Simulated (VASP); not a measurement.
# LaC2: how cutoff and mesh change the relaxed cell

How far does the relaxed cell of LaC2 depend on cutoff and k mesh? The starting structure is a measured crystal structure from the Crystallography Open Database.

Method: Kohn-Sham DFT with plane waves and PAW; PBEsol, in VASP 6.6.1.

## (1) The structure

Symmetry: I4/mmm, No. 139, tetragonal system. Conventional cell: a = 3.934 Å, b = 3.934 Å, c = 6.572 Å, α = 90.00°, β = 90.00°, γ = 90.00°. Nearest to La lie 10 C at 2.65 to 2.85 Å. Nearest to C lie 1 C at 1.27 Å and 5 La at 2.65 to 2.85 Å. Farther neighbours are not listed.

Structure file:

```
La C
1.0
    -1.96700    1.96700    3.28600
     1.96700   -1.96700    3.28600
     1.96700    1.96700   -3.28600
La C
1 2
Direct
  0.00000 0.00000 0.00000
  0.59700 0.59700 0.00000
  0.40300 0.40300 0.00000
```

## (2) Reference relaxation

INCAR reads:

```
SYSTEM = LaC2
PREC = Accurate
ENCUT = 520
EDIFF = 1E-06
NELM = 100
ISMEAR = 1
SIGMA = 0.1
LREAL = .FALSE.
ALGO = Normal
GGA = PS
NBANDS = 15
LORBIT = 11
LWAVE = .FALSE.
LCHARG = .FALSE.
KPAR = 2
IBRION = 2
NSW = 50
ISIF = 3
EDIFFG = -0.01
```

POSCAR reads:

```
LaC2
1.0
   -1.9670000000      1.9670000000      3.2860000000
    1.9670000000     -1.9670000000      3.2860000000
    1.9670000000      1.9670000000     -3.2860000000
La C
1 2
Direct
    0.0000000000      0.0000000000      0.0000000000
    0.5970000000      0.5970000000      0.0000000000
    0.4030000000      0.4030000000      0.0000000000
```

KPOINTS reads:

```
Automatic mesh
0
Gamma
10 10 10
0 0 0
```

The projector-augmented-wave data sets are La and C (PBE family, release 64).

Run with:

```
> mpirun -np 2 vasp_std
```

What it wrote:

```text
[banner, memory and clock lines left out]
running    2 mpi-ranks, on    1 nodes
 distrk:  each k-point on    1 cores,    2 groups
 distr:  one band on    1 cores,    1 groups

 POSCAR found type information on POSCAR LaC
 POSCAR found :  2 types and       3 ions
|                                                                             |
|               ----> ADVICE to this user running VASP <----                  |
|                                                                             |
|     You enforced a specific xc type in the INCAR file but a different       |
|     [... a line on the potential file left out ...]
|     I HOPE YOU KNOW WHAT YOU ARE DOING!                                     |
|                                                                             |

 LDA part: xc-table for (Slater+PW92), standard interpolation
 POSCAR, INCAR and KPOINTS ok, starting setup
 FFT: planning ... GRIDC
 FFT: planning ... GRID_SOFT
 FFT: planning ... GRID
 WAVECAR not read
 entering main loop
       N       E                     dE             d eps       ncg     rms          rms(c)
DAV:   1     0.164101507574E+03    0.16410E+03   -0.71157E+03  3076   0.169E+03
DAV:   2    -0.208322026574E+01   -0.16618E+03   -0.15892E+03  4348   0.255E+02
DAV:   3    -0.264333447879E+02   -0.24350E+02   -0.23018E+02  5132   0.129E+02
DAV:   4    -0.275568408432E+02   -0.11235E+01   -0.11205E+01  4813   0.277E+01
DAV:   5    -0.276214056570E+02   -0.64565E-01   -0.64346E-01  4807   0.572E+00    0.825E+00
DAV:   6    -0.250646105101E+02    0.25568E+01   -0.99279E+00  4770   0.185E+01    0.382E+00
DAV:   7    -0.249991825071E+02    0.65428E-01   -0.11529E+00  4729   0.693E+00    0.204E+00
DAV:   8    -0.249866763726E+02    0.12506E-01   -0.23163E-01  5404   0.470E+00    0.474E-01
DAV:   9    -0.249818208918E+02    0.48555E-02   -0.37870E-02  5227   0.152E+00    0.163E-01
DAV:  10    -0.249821652576E+02   -0.34437E-03   -0.37625E-03  5024   0.595E-01    0.616E-02
DAV:  11    -0.249822964859E+02   -0.13123E-03   -0.36267E-04  4997   0.138E-01    0.398E-02
DAV:  12    -0.249823547249E+02   -0.58239E-04   -0.26756E-04  4887   0.127E-01    0.125E-02
DAV:  13    -0.249823613716E+02   -0.66467E-05   -0.42112E-05  5373   0.429E-02    0.666E-03
DAV:  14    -0.249823620052E+02   -0.63356E-06   -0.92443E-06  4538   0.229E-02
   1 F= -.24982362E+02 E0= -.24982032E+02  d E =-.249824E+02
[... from here on, the cycles between the ionic steps are left out ...]
   2 F= -.24582486E+02 E0= -.24582377E+02  d E =0.399876E+00
   3 F= -.25000309E+02 E0= -.24999988E+02  d E =-.179470E-01
   4 F= -.25000418E+02 E0= -.25000090E+02  d E =-.180562E-01
   5 F= -.25009796E+02 E0= -.25009542E+02  d E =-.937753E-02
   6 F= -.25011543E+02 E0= -.25011268E+02  d E =-.111250E-01
   7 F= -.25011655E+02 E0= -.25011362E+02  d E =-.111764E-03
   8 F= -.25011678E+02 E0= -.25011391E+02  d E =-.135180E-03
   9 F= -.25011711E+02 E0= -.25011424E+02  d E =-.323788E-04
 trial-energy change:   -0.000032  1 .order   -0.000030   -0.000201    0.000140
 step:   0.2167(harm=  0.2167)  dis= 0.00005  next Energy=   -25.011737 (dE=-0.590E-04)
 bond charge predicted
       N       E                     dE             d eps       ncg     rms          rms(c)
DAV:   1    -0.250118005316E+02   -0.89708E-04   -0.26768E-03  4590   0.959E-01    0.359E-02
DAV:   2    -0.250117517518E+02    0.48780E-04   -0.11856E-04  5016   0.113E-01    0.176E-02
DAV:   3    -0.250117381387E+02    0.13613E-04   -0.32914E-05  5201   0.610E-02    0.553E-03
DAV:   4    -0.250117375765E+02    0.56220E-06   -0.27265E-06  4179   0.146E-02
  10 F= -.25011738E+02 E0= -.25011451E+02  d E =-.592646E-04
 curvature:  -0.21 expect dE=-0.193E-05 dE for cont linesearch -0.279E-08
 trial: gam= 0.06053 g(F)=  0.380E-06 g(S)=  0.896E-05 ort =-0.374E-05 (trialstep = 0.338E+00)
 search vector abs. value=  0.127E-04
 reached required accuracy - stopping structural energy minimisation
```

Run time: 5.6 min. Hardware: 2 MPI ranks of AMD EPYC 7R43, shared host; peak memory 0.45 GiB; 9.9 min of CPU time.

Lines that name or quote the potential files are left out of all logs, and their timing lines are given in words.

From OUTCAR (step 2):

```text
ion  position               nearest neighbor table
   1  0.000  0.000  0.000-   2 2.65   3 2.65   2 2.85   3 2.85   2 2.85   2 2.85   2 2.85   3 2.85
                             3 2.85   3 2.85
   2  0.597  0.597  0.000-   3 1.27   1 2.65   1 2.85   1 2.85   1 2.85   1 2.85
   3  0.403  0.403  0.000-   2 1.27   1 2.65   1 2.85   1 2.85   1 2.85   1 2.85

  LATTYP: Found a body centered tetragonal cell.
 ALAT       =     3.9340000000
 C/A-ratio  =     1.6705643111

 Subroutine GETGRP returns: Found 16 space group operations
 (whereof 16 operations were pure point group operations)

The static configuration has the point symmetry D_4h.

 Found    102 irreducible k-points:

   k-points           NKPTS =    102   k-points in BZ     NKDIM =    102   number of bands    NBANDS=     15

   dimension x,y,z NGX =    32 NGY =   32 NGZ =   32
   dimension x,y,z NGXF=    64 NGYF=   64 NGZF=   64

   ENCUT  =  520.0 eV  38.22 Ry    6.18 a.u.   8.01  8.01  8.01*2*pi/ulx,y,z

   NELECT =      19.0000    total number of electrons

 k-points in reciprocal lattice and weights: Automatic mesh
   0.00000000  0.00000000  0.00000000       0.001
   0.10000000 -0.00000000  0.00000000       0.008
   0.20000000 -0.00000000  0.00000000       0.008
   0.30000000  0.00000000  0.00000000       0.008
   0.40000000  0.00000000  0.00000000       0.008
   0.50000000 -0.00000000  0.00000000       0.004
   0.10000000  0.10000000  0.00000000       0.008
   0.20000000  0.10000000  0.00000000       0.016
   0.30000000  0.10000000  0.00000000       0.016
[...]
-0.40000000 -0.40000000  0.40000000       0.002
   0.50000000  0.50000000  0.50000000       0.001

 average (electrostatic) potential at core
       1 -96.0848       2 -47.1883       3 -47.1883

 E-fermi :   7.4085

 k-point     1 :       0.0000    0.0000    0.0000
  band No.  band energies     occupation
    ...
      7       2.6224      2.00000
      8       4.3000      2.00000
      9       4.3000      2.00000
     10       7.3058      2.05542
     11       7.3058      2.05542
     12       7.9650     -0.00000
     13       9.5607      0.00000
     14      10.2570      0.00000
     15      10.3297      0.00000

 k-point     2 :       0.1000   -0.0000    0.0000
  band No.  band energies     occupation
    ...
      6       2.0515      2.00000
      7       3.1472      2.00000
      8       4.1175      2.00000
      9       4.1192      2.00000
     10       7.3434      1.88367
     11       7.4471      0.39741
     12       8.1241     -0.00000
     13       9.6947      0.00000
     14      10.2592      0.00000
     15      10.2741      0.00000

 k-point     3 :       0.2000   -0.0000    0.0000
  band No.  band energies     occupation
    ...
      5      -6.5042      2.00000
      6       1.5681      2.00000
      7       3.3558      2.00000
      8       3.7026      2.00000
      9       4.0561      2.00000
     10       7.5093     -0.05179
     11       7.8357     -0.00000
     12       8.5790     -0.00000
     13       9.9457      0.00000
     14      10.2265      0.00000
    ...

  Total       -0.0130369     -0.0130369     -0.0147440      0.0000000      0.0000000      0.0000000
  in kB       -0.4227807     -0.4227807     -0.4781408      0.0000000      0.0000000      0.0000000
  external PRESSURE =      -0.4412340 kB  Pullay stress =       0.0000000 kB

  energy-cutoff  :      520.00
  volume of cell :       49.40
      direct lattice vectors                 reciprocal lattice vectors
    -1.944416217  1.944416217  3.266869945     0.000000000  0.257146590  0.153051700
     1.944416217 -1.944416217  3.266869945     0.257146590  0.000000000  0.153051700
     1.944416217  1.944416217 -3.266869945     0.257146590  0.257146590  0.000000000

 POSITION                                       TOTAL-FORCE (eV/Angst)
 -----------------------------------------------------------------------------------
      0.00000      0.00000     -0.00000         0.000000      0.000000     -0.000000
      0.00000      0.00000      3.91536         0.000000      0.000000     -0.001985
      0.00000      0.00000      2.61838        -0.000000     -0.000000      0.001985
 -----------------------------------------------------------------------------------
    total drift:                                0.000000     -0.000000     -0.000000

  FREE ENERGIE OF THE ION-ELECTRON SYSTEM (eV)
  ---------------------------------------------------
  free  energy   TOTEN  =       -25.0117375765 eV

  energy  without entropy=      -25.0108773653  energy(sigma->0) =      -25.01145084

 reached required accuracy - stopping structural energy minimisation

 total charge
# of ion       s       p       d       f       tot
--------------------------------------------------
    1        2.026   5.670   0.670   0.165   8.531
    2        0.916   1.566   0.000   0.000   2.483
    3        0.916   1.566   0.000   0.000   2.483
--------------------------------------------------
tot          3.859   8.803   0.670   0.165  13.496

[... 3 further parts left out ...]
```

Logs of long relaxations may skip ionic steps without a mark.

This run has no spin polarisation. Its electron count is odd, so without a moment it is a metal by construction. The PAW data sets were made with PBE, which is usual practice but a small mismatch for other functionals. The run keeps the 16 symmetry operations of its start, so it cannot find a distortion of lower symmetry.

The reference relaxation ends at 16.468 Å³ an atom. Pressures at 0.985 and 1.015 times this volume, from two more relaxations that aren't shown, give a bulk modulus of 98.5 GPa.

## (3) Relaxation with a cutoff of 400 eV

Against step 2 the input has ENCUT = 400. This run starts from the cell of an earlier relaxation, which isn't shown; the restart sets up the plane waves anew.

Changes to INCAR since step 2:

```diff
@@ -2,3 +2,3 @@
 PREC = Accurate
-ENCUT = 520
+ENCUT = 400
 EDIFF = 1E-06
```

POSCAR reads:

```
LaC2
1.0
   -1.9395884538      1.9395884538      3.2627413479
    1.9395884538     -1.9395884538      3.2627413479
    1.9395884538      1.9395884538     -3.2627413479
La C
1 2
Direct
    0.0000000000      0.0000000000      0.0000000000
    0.5993614271      0.5993614271      0.0000000000
    0.4006385729      0.4006385729      0.0000000000
```

KPOINTS is that of step 2.

Run with:

```
> mpirun -np 2 vasp_std
```

What it wrote:

```text
[banner, memory and clock lines left out]
running    2 mpi-ranks, on    1 nodes
[...]
[... a notice as in an earlier step ...]

 LDA part: xc-table for (Slater+PW92), standard interpolation
 POSCAR, INCAR and KPOINTS ok, starting setup
[...]
entering main loop
       N       E                     dE             d eps       ncg     rms          rms(c)
DAV:   1     0.143488694408E+03    0.14349E+03   -0.60673E+03  3124   0.137E+03
DAV:   2    -0.282331183100E+01   -0.14631E+03   -0.14097E+03  4205   0.247E+02
DAV:   3    -0.262824841797E+02   -0.23459E+02   -0.22644E+02  5170   0.111E+02
DAV:   4    -0.273545482740E+02   -0.10721E+01   -0.10683E+01  4628   0.262E+01
[...]
DAV:  12    -0.250229420117E+02   -0.35959E-04   -0.15713E-04  4956   0.882E-02    0.105E-02
DAV:  13    -0.250229467401E+02   -0.47285E-05   -0.29766E-05  5366   0.353E-02    0.479E-03
DAV:  14    -0.250229469491E+02   -0.20894E-06   -0.43975E-06  4916   0.129E-02
   1 F= -.25022947E+02 E0= -.25022668E+02  d E =-.250229E+02
[... from here on, the cycles between the ionic steps are left out ...]
   2 F= -.25023008E+02 E0= -.25022731E+02  d E =-.606719E-04
   3 F= -.25023054E+02 E0= -.25022777E+02  d E =-.107435E-03
   4 F= -.25022770E+02 E0= -.25022509E+02  d E =0.284088E-03
   5 F= -.25023068E+02 E0= -.25022793E+02  d E =-.132996E-04
[...]
reached required accuracy - stopping structural energy minimisation
```

The job ended after 1.8 min (2 MPI ranks; peak memory 0.36 GiB).

Parts of OUTCAR (step 3):

```text
  Total       -0.0041095     -0.0041095      0.0098511      0.0000000     -0.0000000      0.0000000
  in kB       -0.1344628     -0.1344628      0.3223313      0.0000000     -0.0000000      0.0000000
  external PRESSURE =       0.0178019 kB  Pullay stress =       0.0000000 kB

 POSITION                                       TOTAL-FORCE (eV/Angst)
 -----------------------------------------------------------------------------------
      0.00000      0.00000      0.00000        -0.000000     -0.000000     -0.000000
      0.00000      0.00000      3.90938         0.000000      0.000000     -0.004922
      0.00000      0.00000      2.61261        -0.000000     -0.000000      0.004922
 -----------------------------------------------------------------------------------
    total drift:                                0.000000      0.000000      0.000000

  FREE ENERGIE OF THE ION-ELECTRON SYSTEM (eV)
  ---------------------------------------------------
  free  energy   TOTEN  =       -25.0230676841 eV

  energy  without entropy=      -25.0222435938  energy(sigma->0) =      -25.02279299

[... 2 parts as in an earlier step ...]

[... 2 further parts left out ...]
[key lines of the parts left out:]
E-fermi :   7.4800
```

With a cutoff of 400 eV the cell ends at 16.322 Å³ an atom, -0.89 % from the reference; the bulk modulus is 102.1 GPa against 98.5 GPa.

## (4) Relaxation with a 6×6×6 mesh

Against step 2 the input has a 6×6×6 mesh.

Changes to INCAR since step 3:

```diff
@@ -2,3 +2,3 @@
 PREC = Accurate
-ENCUT = 400
+ENCUT = 520
 EDIFF = 1E-06
```

POSCAR reads:

```
LaC2
1.0
   -1.9670000000      1.9670000000      3.2860000000
    1.9670000000     -1.9670000000      3.2860000000
    1.9670000000      1.9670000000     -3.2860000000
La C
1 2
Direct
    0.0000000000      0.0000000000      0.0000000000
    0.5970000000      0.5970000000      0.0000000000
    0.4030000000      0.4030000000      0.0000000000
```

KPOINTS reads:

```
Automatic mesh
0
Gamma
6 6 6
0 0 0
```

Run with:

```
> mpirun -np 2 vasp_std
```

What it wrote:

```text
[... set-up lines as in an earlier step ...]
 entering main loop
       N       E                     dE             d eps       ncg     rms          rms(c)
DAV:   1     0.162889656357E+03    0.16289E+03   -0.70778E+03   908   0.168E+03
DAV:   2     0.448914835121E+00   -0.16244E+03   -0.15578E+03  1277   0.254E+02
DAV:   3    -0.262953962869E+02   -0.26744E+02   -0.25960E+02  1481   0.129E+02
DAV:   4    -0.275174192085E+02   -0.12220E+01   -0.12193E+01  1407   0.298E+01
[...]
DAV:  13    -0.249573505430E+02   -0.56752E-05   -0.37622E-05  1619   0.404E-02    0.824E-03
DAV:  14    -0.249573518674E+02   -0.13243E-05   -0.11444E-05  1307   0.287E-02    0.192E-03
DAV:  15    -0.249573518806E+02   -0.13183E-07   -0.78771E-07  1028   0.114E-02
   1 F= -.24957352E+02 E0= -.24957179E+02  d E =-.249574E+02
[... from here on, the cycles between the ionic steps are left out ...]
   2 F= -.24599304E+02 E0= -.24598910E+02  d E =0.358048E+00
   3 F= -.24973736E+02 E0= -.24973338E+02  d E =-.163842E-01
   4 F= -.24973891E+02 E0= -.24973521E+02  d E =-.165396E-01
   5 F= -.24982294E+02 E0= -.24982023E+02  d E =-.840293E-02
   6 F= -.24984021E+02 E0= -.24983715E+02  d E =-.101293E-01
   7 F= -.24984016E+02 E0= -.24983712E+02  d E =-.101248E-01
   8 F= -.24984112E+02 E0= -.24983767E+02  d E =-.959704E-04
   9 F= -.24984113E+02 E0= -.24983769E+02  d E =-.968319E-04
  10 F= -.24984125E+02 E0= -.24983737E+02  d E =-.117547E-04
  11 F= -.24984135E+02 E0= -.24983766E+02  d E =-.216694E-04
[...]
reached required accuracy - stopping structural energy minimisation
```

Run time: 92 s. Hardware: 2 MPI ranks; peak memory 0.34 GiB.

Parts of OUTCAR (step 4):

```text
  Total        0.0008074      0.0008074      0.0106847      0.0000000      0.0000000      0.0000000
  in kB        0.0261525      0.0261525      0.3460921      0.0000000      0.0000000      0.0000000
  external PRESSURE =       0.1327990 kB  Pullay stress =       0.0000000 kB

 POSITION                                       TOTAL-FORCE (eV/Angst)
 -----------------------------------------------------------------------------------
      0.00000      0.00000      0.00000        -0.000000     -0.000000      0.000000
      0.00000      0.00000      3.91270         0.000000      0.000000      0.003797
      0.00000      0.00000      2.61651        -0.000000     -0.000000     -0.003797
 -----------------------------------------------------------------------------------
    total drift:                                0.000000      0.000000      0.000000

  FREE ENERGIE OF THE ION-ELECTRON SYSTEM (eV)
  ---------------------------------------------------
  free  energy   TOTEN  =       -24.9841347383 eV

  energy  without entropy=      -24.9830290355  energy(sigma->0) =      -24.98376617

[... 1 part as in an earlier step ...]

[... 3 further parts left out ...]
[key lines of the parts left out:]
E-fermi :   7.4538
```

With a 6×6×6 mesh the cell ends at 16.488 Å³ an atom, +0.12 % from the reference; the bulk modulus is 97.3 GPa against 98.5 GPa.

(Part 1 of 2 ends here.)

[Lines on the potential files, build, host, timing and source positions are cut from VASP's logs without a mark.]

[Logs are printed without paths, hosts, clocks, repeated set-up lines and the standing remarks that a program may print on its own settings, such as how far it seeks lower states.]

[Hosts, paths, dates, database ids (printed as entryN), source tags and the programs' standing remarks are cut or masked in the printed files.]
